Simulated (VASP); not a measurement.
# Nb3Sn: structure and properties in VASP, part 4 of 6

Aim: relax Nb3Sn with PBE, compute its properties on that cell and hold them against experiment. The start is a cell from a database of measured crystal structures.

VASP 6.6.1; PBE; plane waves and PAW (Nb_sv, Sn_d).

So far. Step 5 (Band structure (PBE)): There is no gap at this level. Step 6 (Total and projected DOS (PBE)): The finer mesh and the other smearing move the Fermi level by +0.01 eV from the 5×5×5 run, a small shift, which tests the Fermi level alone. Of the states within 0.3 eV of the Fermi level, the largest shares in the PAW spheres are Nb d 56 %. The rest lies in smaller channels or between the spheres. The relaxed cell has a = 5.314 Å (conventional setting).

## 7. Zone-centre phonons (PBE)

Zone-centre modes test whether the atoms sit at a minimum within this cell. IBRION = 8 takes the force constants from linear response, which needs tightly converged orbitals.

Input file INCAR:

```
SYSTEM = Nb3Sn
PREC = Accurate
ENCUT = 400
EDIFF = 1E-08
NELM = 100
ISMEAR = 1
SIGMA = 0.2
LREAL = .FALSE.
ALGO = Normal
GGA = PE
NBANDS = 65
LASPH = .TRUE.
LORBIT = 11
LWAVE = .FALSE.
LCHARG = .FALSE.
KPAR = 4
IBRION = 8
ISIF = 2
```

Input file POSCAR:

```
Nb3Sn
1.0
    5.3136309619      0.0000000000      0.0000000000
    0.0000000000      5.3136309619      0.0000000000
    0.0000000000      0.0000000000      5.3136309619
Nb Sn
6 2
Direct
    0.2500000000      0.0000000000      0.5000000000
    0.5000000000      0.7500000000      0.0000000000
    0.7500000000      0.0000000000      0.5000000000
    0.5000000000      0.2500000000      0.0000000000
    0.0000000000      0.5000000000      0.7500000000
    0.0000000000      0.5000000000      0.2500000000
    0.0000000000      0.0000000000      0.0000000000
    0.5000000000      0.5000000000      0.5000000000
```

Input file KPOINTS:

```
Automatic mesh
0
Gamma
6 6 6
0 0 0
```

The projector-augmented-wave data sets are Nb_sv and Sn_d (PBE family, release 64).

Launch:

```console
mpirun -np 4 vasp_std
```

Output:

```text
[... set-up lines as in an earlier step ...]
 entering main loop
       N       E                     dE             d eps       ncg     rms          rms(c)
DAV:   1     0.152900763427E+04    0.15290E+04   -0.44893E+04  2777   0.185E+03
DAV:   2     0.155991209990E+03   -0.13730E+04   -0.13420E+04  2624   0.686E+02
DAV:   3    -0.484457833349E+02   -0.20444E+03   -0.19561E+03  3521   0.223E+02
DAV:   4    -0.715518112342E+02   -0.23106E+02   -0.22601E+02  3912   0.686E+01
DAV:   5    -0.734004674351E+02   -0.18487E+01   -0.18333E+01  4728   0.169E+01    0.179E+01
DAV:   6    -0.706250751864E+02    0.27754E+01   -0.82595E+00  3592   0.138E+01    0.590E+00
DAV:   7    -0.703732730874E+02    0.25180E+00   -0.18715E+00  4040   0.636E+00    0.258E+00
DAV:   8    -0.703724686396E+02    0.80445E-03   -0.19352E-01  4136   0.216E+00    0.805E-01
DAV:   9    -0.703735521121E+02   -0.10835E-02   -0.30496E-02  3888   0.913E-01    0.347E-01
DAV:  10    -0.703739424842E+02   -0.39037E-03   -0.53412E-03  3896   0.355E-01    0.472E-02
DAV:  11    -0.703739135436E+02    0.28941E-04   -0.48628E-04  3664   0.122E-01    0.289E-02
DAV:  12    -0.703739001339E+02    0.13410E-04   -0.39060E-05  4568   0.334E-02    0.463E-03
DAV:  13    -0.703738986734E+02    0.14605E-05   -0.27035E-06  3816   0.846E-03    0.226E-03
DAV:  14    -0.703738984576E+02    0.21580E-06   -0.65133E-07  3872   0.497E-03    0.693E-04
DAV:  15    -0.703738984527E+02    0.49695E-08   -0.54738E-08  3168   0.872E-04
   1 F= -.70373898E+02 E0= -.70361188E+02  d E =-.381327E-01
 Linear response reoptimize wavefunctions to high precision
DAV:   1    -0.703738983618E+02    0.90886E-07   -0.70202E-09  2224   0.515E-04
DAV:   2    -0.703738983622E+02   -0.42928E-09   -0.21181E-09  2088   0.308E-04
DAV:   3    -0.703738983622E+02    0.43656E-10   -0.12106E-09  2032   0.231E-04
 Linear response DOF=           3
 Linear response progress:
  Degree of freedom:   1/  3
       N       E                     dE             d eps       ncg     rms          rms(c)
RMM:   1    -0.588643303161E+00   -0.58864E+00    0.75640E+00  9822   0.119E+01
RMM:   2    -0.479688982693E+00    0.10895E+00   -0.57880E-01 14952   0.228E+00    0.248E-01
RMM:   3    -0.480126494772E+00   -0.43751E-03   -0.40084E-02 17124   0.623E-01    0.135E-01
RMM:   4    -0.480849095855E+00   -0.72260E-03   -0.75041E-03 19058   0.226E-01    0.734E-02
RMM:   5    -0.481400784293E+00   -0.55169E-03   -0.16660E-03 19579   0.114E-01    0.352E-02
RMM:   6    -0.481361388445E+00    0.39396E-04   -0.54621E-04 19963   0.595E-02    0.188E-02
RMM:   7    -0.481154533591E+00    0.20685E-03   -0.22356E-04 20318   0.366E-02    0.530E-03
RMM:   8    -0.481123074185E+00    0.31459E-04   -0.11112E-04 22101   0.213E-02    0.342E-03
RMM:   9    -0.481110178202E+00    0.12896E-04   -0.63299E-05 22552   0.142E-02    0.214E-03
RMM:  10    -0.481110976181E+00   -0.79798E-06   -0.38261E-05 22421   0.990E-03    0.669E-04
RMM:  11    -0.481123641719E+00   -0.12666E-04   -0.24143E-05 21987   0.730E-03    0.570E-04
RMM:  12    -0.481127532668E+00   -0.38909E-05   -0.16769E-05 22483   0.563E-03    0.603E-04
RMM:  13    -0.481125621293E+00    0.19114E-05   -0.11999E-05 22022   0.464E-03    0.960E-04
RMM:  14    -0.481134167181E+00   -0.85459E-05   -0.93315E-06 20253   0.427E-03    0.330E-04
RMM:  15    -0.481134873726E+00   -0.70654E-06   -0.68829E-06 22466   0.341E-03    0.344E-04
RMM:  16    -0.481136027191E+00   -0.11535E-05   -0.60678E-06 22356   0.307E-03    0.356E-04
RMM:  17    -0.481135987724E+00    0.39467E-07   -0.55777E-06 22078   0.278E-03    0.468E-04
RMM:  18    -0.481137506398E+00   -0.15187E-05   -0.37587E-06 21807   0.260E-03    0.405E-04
 first order change of Fermi-energy   0.74420E-04
 force on displaced ion       1 direction 1 :  -5.453   0.000   0.000
 Linear response progress:
  Degree of freedom:   2/  3
       N       E                     dE             d eps       ncg     rms          rms(c)
RMM:   1    -0.613608091834E+00   -0.61361E+00    0.61340E+00 12564   0.118E+01
RMM:   2    -0.529205439354E+00    0.84403E-01   -0.53262E-01 19325   0.229E+00    0.184E-01
RMM:   3    -0.530057301362E+00   -0.85186E-03   -0.39212E-02 23456   0.595E-01    0.103E-01
RMM:   4    -0.530803977741E+00   -0.74668E-03   -0.73664E-03 25518   0.223E-01    0.498E-02
RMM:   5    -0.531249706865E+00   -0.44573E-03   -0.16627E-03 25980   0.115E-01    0.371E-02
RMM:   6    -0.531247593575E+00    0.21133E-05   -0.55863E-04 25836   0.659E-02    0.190E-02
RMM:   7    -0.531116553356E+00    0.13104E-03   -0.23566E-04 26726   0.413E-02    0.554E-03
RMM:   8    -0.531082890634E+00    0.33663E-04   -0.10828E-04 28354   0.231E-02    0.424E-03
RMM:   9    -0.531047415908E+00    0.35475E-04   -0.59774E-05 28517   0.159E-02    0.290E-03
RMM:  10    -0.531049885855E+00   -0.24699E-05   -0.39203E-05 29172   0.107E-02    0.189E-03
RMM:  11    -0.531058359285E+00   -0.84734E-05   -0.22368E-05 28007   0.831E-03    0.588E-04
RMM:  12    -0.531062756962E+00   -0.43977E-05   -0.13470E-05 28830   0.617E-03    0.451E-04
RMM:  13    -0.531065450699E+00   -0.26937E-05   -0.75276E-06 28591   0.497E-03    0.315E-04
RMM:  14    -0.531069755418E+00   -0.43047E-05   -0.66980E-06 28655   0.420E-03    0.295E-04
RMM:  15    -0.531072163125E+00   -0.24077E-05   -0.47010E-06 28452   0.364E-03    0.277E-04
RMM:  16    -0.531075504661E+00   -0.33415E-05   -0.48171E-06 27795   0.325E-03    0.140E-04
RMM:  17    -0.531075959931E+00   -0.45527E-06   -0.23921E-06 27978   0.292E-03    0.782E-05
RMM:  18    -0.531077986641E+00   -0.20267E-05   -0.31656E-06 27640   0.270E-03    0.270E-05
RMM:  19    -0.531078266223E+00   -0.27958E-06   -0.13201E-06 27843   0.251E-03    0.299E-05
RMM:  20    -0.531078154282E+00    0.11194E-06   -0.17857E-06 27639   0.238E-03    0.393E-05
RMM:  21    -0.531078385636E+00   -0.23135E-06   -0.11822E-06 27718   0.228E-03    0.528E-05
RMM:  22    -0.531078097474E+00    0.28816E-06   -0.14968E-06 27538   0.220E-03    0.900E-05
RMM:  23    -0.531078285026E+00   -0.18755E-06   -0.98667E-07 27716   0.213E-03    0.906E-05
RMM:  24    -0.531078393281E+00   -0.10825E-06   -0.23331E-06 27763   0.208E-03    0.992E-05
RMM:  25    -0.531078466203E+00   -0.72922E-07   -0.91732E-07 27788   0.204E-03    0.103E-04
 first order change of Fermi-energy   0.52000E-04
 force on displaced ion       1 direction 2 :  -0.009  -6.583   0.000
 Linear response progress:
  Degree of freedom:   3/  3
       N       E                     dE             d eps       ncg     rms          rms(c)
RMM:   1    -0.220614720926E+00   -0.22061E+00    0.12525E+00 10674   0.816E+00
RMM:   2    -0.223555115322E+00   -0.29404E-02   -0.20454E-02 15767   0.433E-01    0.772E-02
RMM:   3    -0.223775869826E+00   -0.22075E-03   -0.24646E-03 16677   0.151E-01    0.607E-02
RMM:   4    -0.223781538770E+00   -0.56689E-05   -0.37370E-04 16938   0.701E-02    0.307E-02
RMM:   5    -0.223919404588E+00   -0.13787E-03   -0.18701E-04 18985   0.416E-02    0.103E-02
RMM:   6    -0.223907460746E+00    0.11944E-04   -0.55880E-05 19366   0.205E-02    0.593E-03
RMM:   7    -0.223912255417E+00   -0.47947E-05   -0.26376E-05 20780   0.122E-02    0.308E-03
RMM:   8    -0.223911729652E+00    0.52576E-06   -0.14421E-05 21449   0.779E-03    0.180E-03
RMM:   9    -0.223901846570E+00    0.98831E-05   -0.75066E-06 21549   0.544E-03    0.609E-04
RMM:  10    -0.223899389247E+00    0.24573E-05   -0.74292E-06 22031   0.390E-03    0.345E-04
RMM:  11    -0.223897885841E+00    0.15034E-05   -0.22708E-06 22875   0.295E-03    0.250E-04
RMM:  12    -0.223896496262E+00    0.13896E-05   -0.28358E-06 23038   0.235E-03    0.141E-04
RMM:  13    -0.223896251304E+00    0.24496E-06   -0.14864E-06 22902   0.198E-03    0.794E-05
RMM:  14    -0.223895561945E+00    0.68936E-06   -0.11893E-06 23220   0.172E-03    0.255E-05
RMM:  15    -0.223895580532E+00   -0.18587E-07   -0.91500E-07 23428   0.152E-03    0.356E-05
RMM:  16    -0.223895674545E+00   -0.94014E-07   -0.62990E-07 23231   0.138E-03    0.604E-05
RMM:  17    -0.223896025948E+00   -0.35140E-06   -0.75675E-07 22555   0.129E-03    0.124E-04
RMM:  18    -0.223895997061E+00    0.28887E-07   -0.87910E-07 22617   0.121E-03    0.128E-04
RMM:  19    -0.223895992955E+00    0.41061E-08   -0.55414E-07 21932   0.115E-03    0.141E-04
RMM:  20    -0.223895947498E+00    0.45457E-07   -0.62668E-07 21031   0.110E-03    0.142E-04
 first order change of Fermi-energy  -0.28905E-03
 force on displaced ion       7 direction 1 : -10.035  -0.000   0.000
 Linear response finished
```

Run time: 20 min. Hardware: 4 MPI ranks of AMD EPYC 7R43, shared host; peak memory 3.8 GiB.

Parts of OUTCAR (step 7):

```text
   k-points           NKPTS =     20   k-points in BZ     NKDIM =     20   number of bands    NBANDS=     65

   NELECT =     106.0000    total number of electrons

  Total       -0.1532743     -0.1532743     -0.1532743      0.0000000     -0.0000000     -0.0000000
  in kB       -1.6368380     -1.6368380     -1.6368380      0.0000000     -0.0000000     -0.0000000
  external PRESSURE =      -1.6368380 kB  Pullay stress =       0.0000000 kB

 POSITION                                       TOTAL-FORCE (eV/Angst)
 -----------------------------------------------------------------------------------
      1.32841      0.00000      2.65682        -0.000000      0.000000     -0.000000
      2.65682      3.98522      0.00000        -0.000000     -0.000000      0.000000
      3.98522      0.00000      2.65682         0.000000      0.000000      0.000000
      2.65682      1.32841      0.00000         0.000000     -0.000000     -0.000000
      0.00000      2.65682      3.98522         0.000000     -0.000000     -0.000000
      0.00000      2.65682      1.32841         0.000000      0.000000     -0.000000
      0.00000      0.00000      0.00000        -0.000000     -0.000000     -0.000000
      2.65682      2.65682      2.65682        -0.000000     -0.000000     -0.000000
 -----------------------------------------------------------------------------------
    total drift:                                0.000000      0.000000     -0.000000

 Eigenvectors and eigenvalues of the dynamical matrix
 ----------------------------------------------------

   1 f  =    6.159479 THz    38.701149 2PiTHz  205.458110 cm-1    25.473548 meV
             X         Y         Z           dx          dy          dz
      1.328408  0.000000  2.656815     0.000000    0.129985    0.000000
      2.656815  3.985223  0.000000    -0.347801   -0.000000   -0.000000
      3.985223  0.000000  2.656815    -0.000000    0.129985    0.000000
      2.656815  1.328408  0.000000    -0.347801   -0.000000   -0.000000
      0.000000  2.656815  3.985223     0.347801   -0.129985    0.000000
      0.000000  2.656815  1.328408     0.347801   -0.129985   -0.000000
      0.000000  0.000000  0.000000     0.443610    0.165793   -0.000000
      2.656815  2.656815  2.656815    -0.443610   -0.165793    0.000000

   2 f  =    6.159479 THz    38.701149 2PiTHz  205.458110 cm-1    25.473548 meV
             X         Y         Z           dx          dy          dz
      1.328408  0.000000  2.656815     0.000000    0.347801   -0.000000
      2.656815  3.985223  0.000000     0.129985   -0.000000    0.000000
      3.985223  0.000000  2.656815     0.000000    0.347801   -0.000000
      2.656815  1.328408  0.000000     0.129985    0.000000    0.000000
      0.000000  2.656815  3.985223    -0.129985   -0.347801    0.000000
      0.000000  2.656815  1.328408    -0.129985   -0.347801   -0.000000
      0.000000  0.000000  0.000000    -0.165793    0.443610    0.000000
      2.656815  2.656815  2.656815     0.165793   -0.443610   -0.000000

   3 f  =    6.159479 THz    38.701149 2PiTHz  205.458110 cm-1    25.473548 meV
             X         Y         Z           dx          dy          dz
      1.328408  0.000000  2.656815     0.000000    0.000000    0.371297
      2.656815  3.985223  0.000000     0.000000    0.000000   -0.371297
      3.985223  0.000000  2.656815     0.000000    0.000000    0.371297
      2.656815  1.328408  0.000000     0.000000    0.000000   -0.371297
      0.000000  2.656815  3.985223    -0.000000   -0.000000    0.000000
      0.000000  2.656815  1.328408    -0.000000   -0.000000    0.000000
      0.000000  0.000000  0.000000    -0.000000    0.000000   -0.473579
      2.656815  2.656815  2.656815     0.000000   -0.000000    0.473579

   4 f  =    5.743698 THz    36.088719 2PiTHz  191.589146 cm-1    23.754016 meV
             X         Y         Z           dx          dy          dz
      1.328408  0.000000  2.656815    -0.022851   -0.012779   -0.331967
      2.656815  3.985223  0.000000     0.073363    0.003981   -0.331967
[...]
2.656815  3.985223  0.000000    -0.286608    0.054306   -0.056627
      3.985223  0.000000  2.656815     0.089274   -0.174346   -0.056627
      2.656815  1.328408  0.000000    -0.286608    0.054306   -0.056627
      0.000000  2.656815  3.985223    -0.286608   -0.174346    0.017638
      0.000000  2.656815  1.328408    -0.286608   -0.174346    0.017638
      0.000000  0.000000  0.000000     0.427299    0.259930    0.084425
      2.656815  2.656815  2.656815     0.427299    0.259930    0.084425

   7 f  =    4.157928 THz    26.125032 2PiTHz  138.693548 cm-1    17.195801 meV
             X         Y         Z           dx          dy          dz
      1.328408  0.000000  2.656815     0.008628   -0.016184   -0.128900
      2.656815  3.985223  0.000000    -0.001831    0.076270   -0.128900
      3.985223  0.000000  2.656815     0.008628   -0.016184   -0.128900
      2.656815  1.328408  0.000000    -0.001831    0.076270   -0.128900
      0.000000  2.656815  3.985223    -0.001831   -0.016184    0.607464
      0.000000  2.656815  1.328408    -0.001831   -0.016184    0.607464
      0.000000  0.000000  0.000000    -0.004259   -0.037645   -0.299833
      2.656815  2.656815  2.656815    -0.004259   -0.037645   -0.299833

   8 f  =    4.157928 THz    26.125032 2PiTHz  138.693548 cm-1    17.195801 meV
             X         Y         Z           dx          dy          dz
      1.328408  0.000000  2.656815     0.608329    0.014763   -0.000020
      2.656815  3.985223  0.000000    -0.129083   -0.069572   -0.000020
      3.985223  0.000000  2.656815     0.608329    0.014763   -0.000020
      2.656815  1.328408  0.000000    -0.129083   -0.069572   -0.000020
      0.000000  2.656815  3.985223    -0.129083    0.014763    0.000094
      0.000000  2.656815  1.328408    -0.129083    0.014763    0.000094
      0.000000  0.000000  0.000000    -0.300259    0.034339   -0.000047
      2.656815  2.656815  2.656815    -0.300259    0.034339   -0.000047

   9 f  =    4.157928 THz    26.125032 2PiTHz  138.693548 cm-1    17.195801 meV
             X         Y         Z           dx          dy          dz
      1.328408  0.000000  2.656815     0.069035   -0.128065    0.016287
      2.656815  3.985223  0.000000    -0.014649    0.603529    0.016287
      3.985223  0.000000  2.656815     0.069035   -0.128065    0.016287
      2.656815  1.328408  0.000000    -0.014649    0.603529    0.016287
      0.000000  2.656815  3.985223    -0.014649   -0.128065   -0.076756
      0.000000  2.656815  1.328408    -0.014649   -0.128065   -0.076756
      0.000000  0.000000  0.000000    -0.034074   -0.297890    0.037885
      2.656815  2.656815  2.656815    -0.034074   -0.297890    0.037885

  10 f  =    4.028409 THz    25.311243 2PiTHz  134.373275 cm-1    16.660155 meV
             X         Y         Z           dx          dy          dz
      1.328408  0.000000  2.656815    -0.000000    0.492877    0.014595
      2.656815  3.985223  0.000000     0.492877   -0.000000   -0.082822
      3.985223  0.000000  2.656815     0.000000   -0.492877   -0.014595
      2.656815  1.328408  0.000000    -0.492877    0.000000    0.082822
      0.000000  2.656815  3.985223     0.014595    0.082822   -0.000000
      0.000000  2.656815  1.328408    -0.014595   -0.082822    0.000000
      0.000000  0.000000  0.000000     0.000000   -0.000000   -0.000000
      2.656815  2.656815  2.656815     0.000000    0.000000    0.000000

  11 f  =    4.028409 THz    25.311243 2PiTHz  134.373275 cm-1    16.660155 meV
             X         Y         Z           dx          dy          dz
      1.328408  0.000000  2.656815    -0.000000   -0.083368    0.149524
      2.656815  3.985223  0.000000    -0.083368   -0.000000   -0.469779
      3.985223  0.000000  2.656815     0.000000    0.083368   -0.149524
      2.656815  1.328408  0.000000     0.083368    0.000000    0.469779
    [... 145 further lines ...]
      0.000000  0.000000  0.000000    -0.004500    0.009394   -0.388949
      2.656815  2.656815  2.656815    -0.004500    0.009394   -0.388949

 ELASTIC MODULI CONTR FROM IONIC RELAXATION (kBar)
 Direction    XX          YY          ZZ          XY          YZ          ZX
 --------------------------------------------------------------------------------
 XX        -811.7067    405.8534    405.8534      0.0000     -0.0000      0.0000
 YY         405.8534   -811.7067    405.8534     -0.0000      0.0000     -0.0000
 ZZ         405.8534    405.8534   -811.7067     -0.0000      0.0000      0.0000
 XY           0.0000     -0.0000     -0.0000   -259.5151      0.0000     -0.0000
 YZ          -0.0000      0.0000      0.0000      0.0000   -259.5151     -0.0000
 ZX           0.0000     -0.0000      0.0000     -0.0000     -0.0000   -259.5151
 --------------------------------------------------------------------------------

[... 7 parts as in an earlier step ...]

[... 3 further parts left out ...]
```

Energies printed during the response cycles are not total energies of the cell.

This step gave:

```yaml
bands: 65
irreducible_k_points: 20
pressure_of_the_cell: -0.1637 GPa
largest_force_of_the_cell: 0 eV/Å
fermi_energy: 11.20 eV
```

Modes at Γ, with each element's share of the kinetic energy:

| mode | frequency (cm⁻¹) | symmetry | Nb % | Sn % |
| --- | --- | --- | --- | --- |
| 1 | -1.0 | acoustic | 70 | 30 |
| 2 | -1.0 | acoustic | 70 | 30 |
| 3 | -1.0 | acoustic | 70 | 30 |
| 4 | 91.7 | T2u | 45 | 55 |
| 5 | 91.7 | T2u | 45 | 55 |
| 6 | 91.7 | T2u | 45 | 55 |
| 7 | 116.9 | T1g | 100 | 0 |
| 8 | 116.9 | T1g | 100 | 0 |
| 9 | 116.9 | T1g | 100 | 0 |
| 10 | 121.8 | A2g | 100 | 0 |
| 11 | 132.6 | Eg | 100 | 0 |
| 12 | 132.6 | Eg | 100 | 0 |
| 13 | 134.4 | T2g | 100 | 0 |
| 14 | 134.4 | T2g | 100 | 0 |
| 15 | 134.4 | T2g | 100 | 0 |
| 16 | 138.7 | T1u | 82 | 18 |
| 17 | 138.7 | T1u | 82 | 18 |
| 18 | 138.7 | T1u | 82 | 18 |
| 19 | 191.6 | T1u | 49 | 51 |
| 20 | 191.6 | T1u | 49 | 51 |
| 21 | 191.6 | T1u | 49 | 51 |
| 22 | 205.5 | T2u | 55 | 45 |
| 23 | 205.5 | T2u | 55 | 45 |
| 24 | 205.5 | T2u | 55 | 45 |

Displacements in mode 6 (91.7 cm⁻¹), the largest set to 1:
```
Nb1  0.00 -0.03  0.72
Nb2 -0.02  0.00 -0.72
Nb3  0.00 -0.03  0.72
Nb4 -0.02  0.00 -0.72
Nb5  0.02  0.03  0.00
Nb6  0.02  0.03  0.00
Sn7 -0.03  0.04  1.00
Sn8  0.03 -0.04 -1.00
```

Displacements in mode 22 (205.5 cm⁻¹), the largest set to 1:
```
Nb1  0.00  0.00  0.89
Nb2  0.00  0.00 -0.89
Nb3  0.00  0.00  0.89
Nb4  0.00  0.00 -0.89
Nb5  0.00  0.00  0.00
Nb6  0.00  0.00  0.00
Sn7  0.00  0.00 -1.00
Sn8  0.00  0.00  1.00
```

The three acoustic modes lie within 1.0 cm⁻¹ of zero, and all others are real. By the characters of their eigenvectors the optical modes sort into (cm⁻¹) Raman active: Eg 133, T2g 134; infrared active: T1u 139, T1u 192; silent: T2u 92, T1g 117, A2g 122, T2u 205. With a centre of inversion no mode is active in both.

[end of part 4 of 6]

[Lines on the potential files, build, host, timing and source positions are cut from VASP's logs without a mark.]

[Logs are printed without paths, hosts, clocks, repeated set-up lines and the standing remarks that a program may print on its own settings, such as how far it seeks lower states.]

[Hosts, paths, dates, database ids (printed as entryN), source tags and the programs' standing remarks are cut or masked in the printed files.]

[A measured line is paired with the nearest computed mode of its activity, which favours agreement.]

[In band tables of VASP the shares of atoms and orbitals are scaled to a sum of 1 inside the atoms' spheres.]
